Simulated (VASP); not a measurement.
**SeBr2: equation of state with PBE**

SeBr2:

```
Br Se
1.0
     8.18370    0.00000    0.00000
     0.00000    8.18370    0.00000
     0.00000    0.00000    3.67255
Br Se
4 2
Direct
  0.83799 0.16201 0.50000
  0.16201 0.83799 0.50000
  0.66201 0.66201 0.00000
  0.33799 0.33799 0.00000
  0.50000 0.50000 0.50000
  0.00000 0.00000 0.00000
```

The cell comes from a database or a generator and needn't be the stable form of this composition.

```
Program             : VASP 6.6.1
Task                : equation of state
Functional          : PBE
Potentials or basis : VASP PAW PBE potentials, release 64 (Br, Se)
Cutoff              : 520 eV
k mesh              : 4 × 4 × 7
Occupations         : fermi-dirac, width 0.05 eV
Spin                : no spin polarisation
```

- Equilibrium volume: 41.09 Å³/atom
- Bulk modulus at fixed shape and positions: 27 GPa
- Pressure derivative of the bulk modulus: 4.6

Energy against volume, from the lowest point:
```
volume (Å³/atom)  energy (meV/atom)
          38.534              15.01
          39.354               6.65
          40.174               1.77
          40.993               0.00
          41.813               1.01
          42.633               4.51
          43.453              10.23
```

All runs of the series together: 13 min on 1 thread of Intel(R) Xeon(R) 6975P-C (Granite Rapids), on a shared host.

Caveat: the cell was scaled at fixed shape and fractional positions, which overstates the stiffness of a crystal with free parameters, most of all of layers and chains.
